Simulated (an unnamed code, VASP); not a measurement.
**TiOs: VASP beside the unnamed code**

```
Ti Os
1.0
     3.08000    0.00000    0.00000
     0.00000    3.08000    0.00000
     0.00000    0.00000    3.08000
Ti Os
1 1
Direct
  0.50000 0.50000 0.50000
  0.00000 0.00000 0.00000
```

Alike in both runs: task single point; functional PBE; k mesh 11 × 11 × 11; occupations fermi-dirac, width 0.05 eV; no spin polarisation.

|  | VASP | unnamed code |
| --- | --- | --- |
| version | VASP 6.6.1 | unnamed code |
| potentials or method | VASP PAW PBE potentials, release 64 (Ti_sv, Os), cutoff 520 eV | all-electron LAPW, scalar-relativistic |

VASP gave:

| Quantity | Value |
| --- | --- |
| pressure (GPa) | 3.3 |

Task: Estimate the unnamed code's values.

Result: Pressure (GPa): 3.5.

The unnamed code ran all-electron here, so the differences hold the error of VASP's frozen core and of both bases.

The runs have no spin-orbit coupling, so splittings on Os are missing.
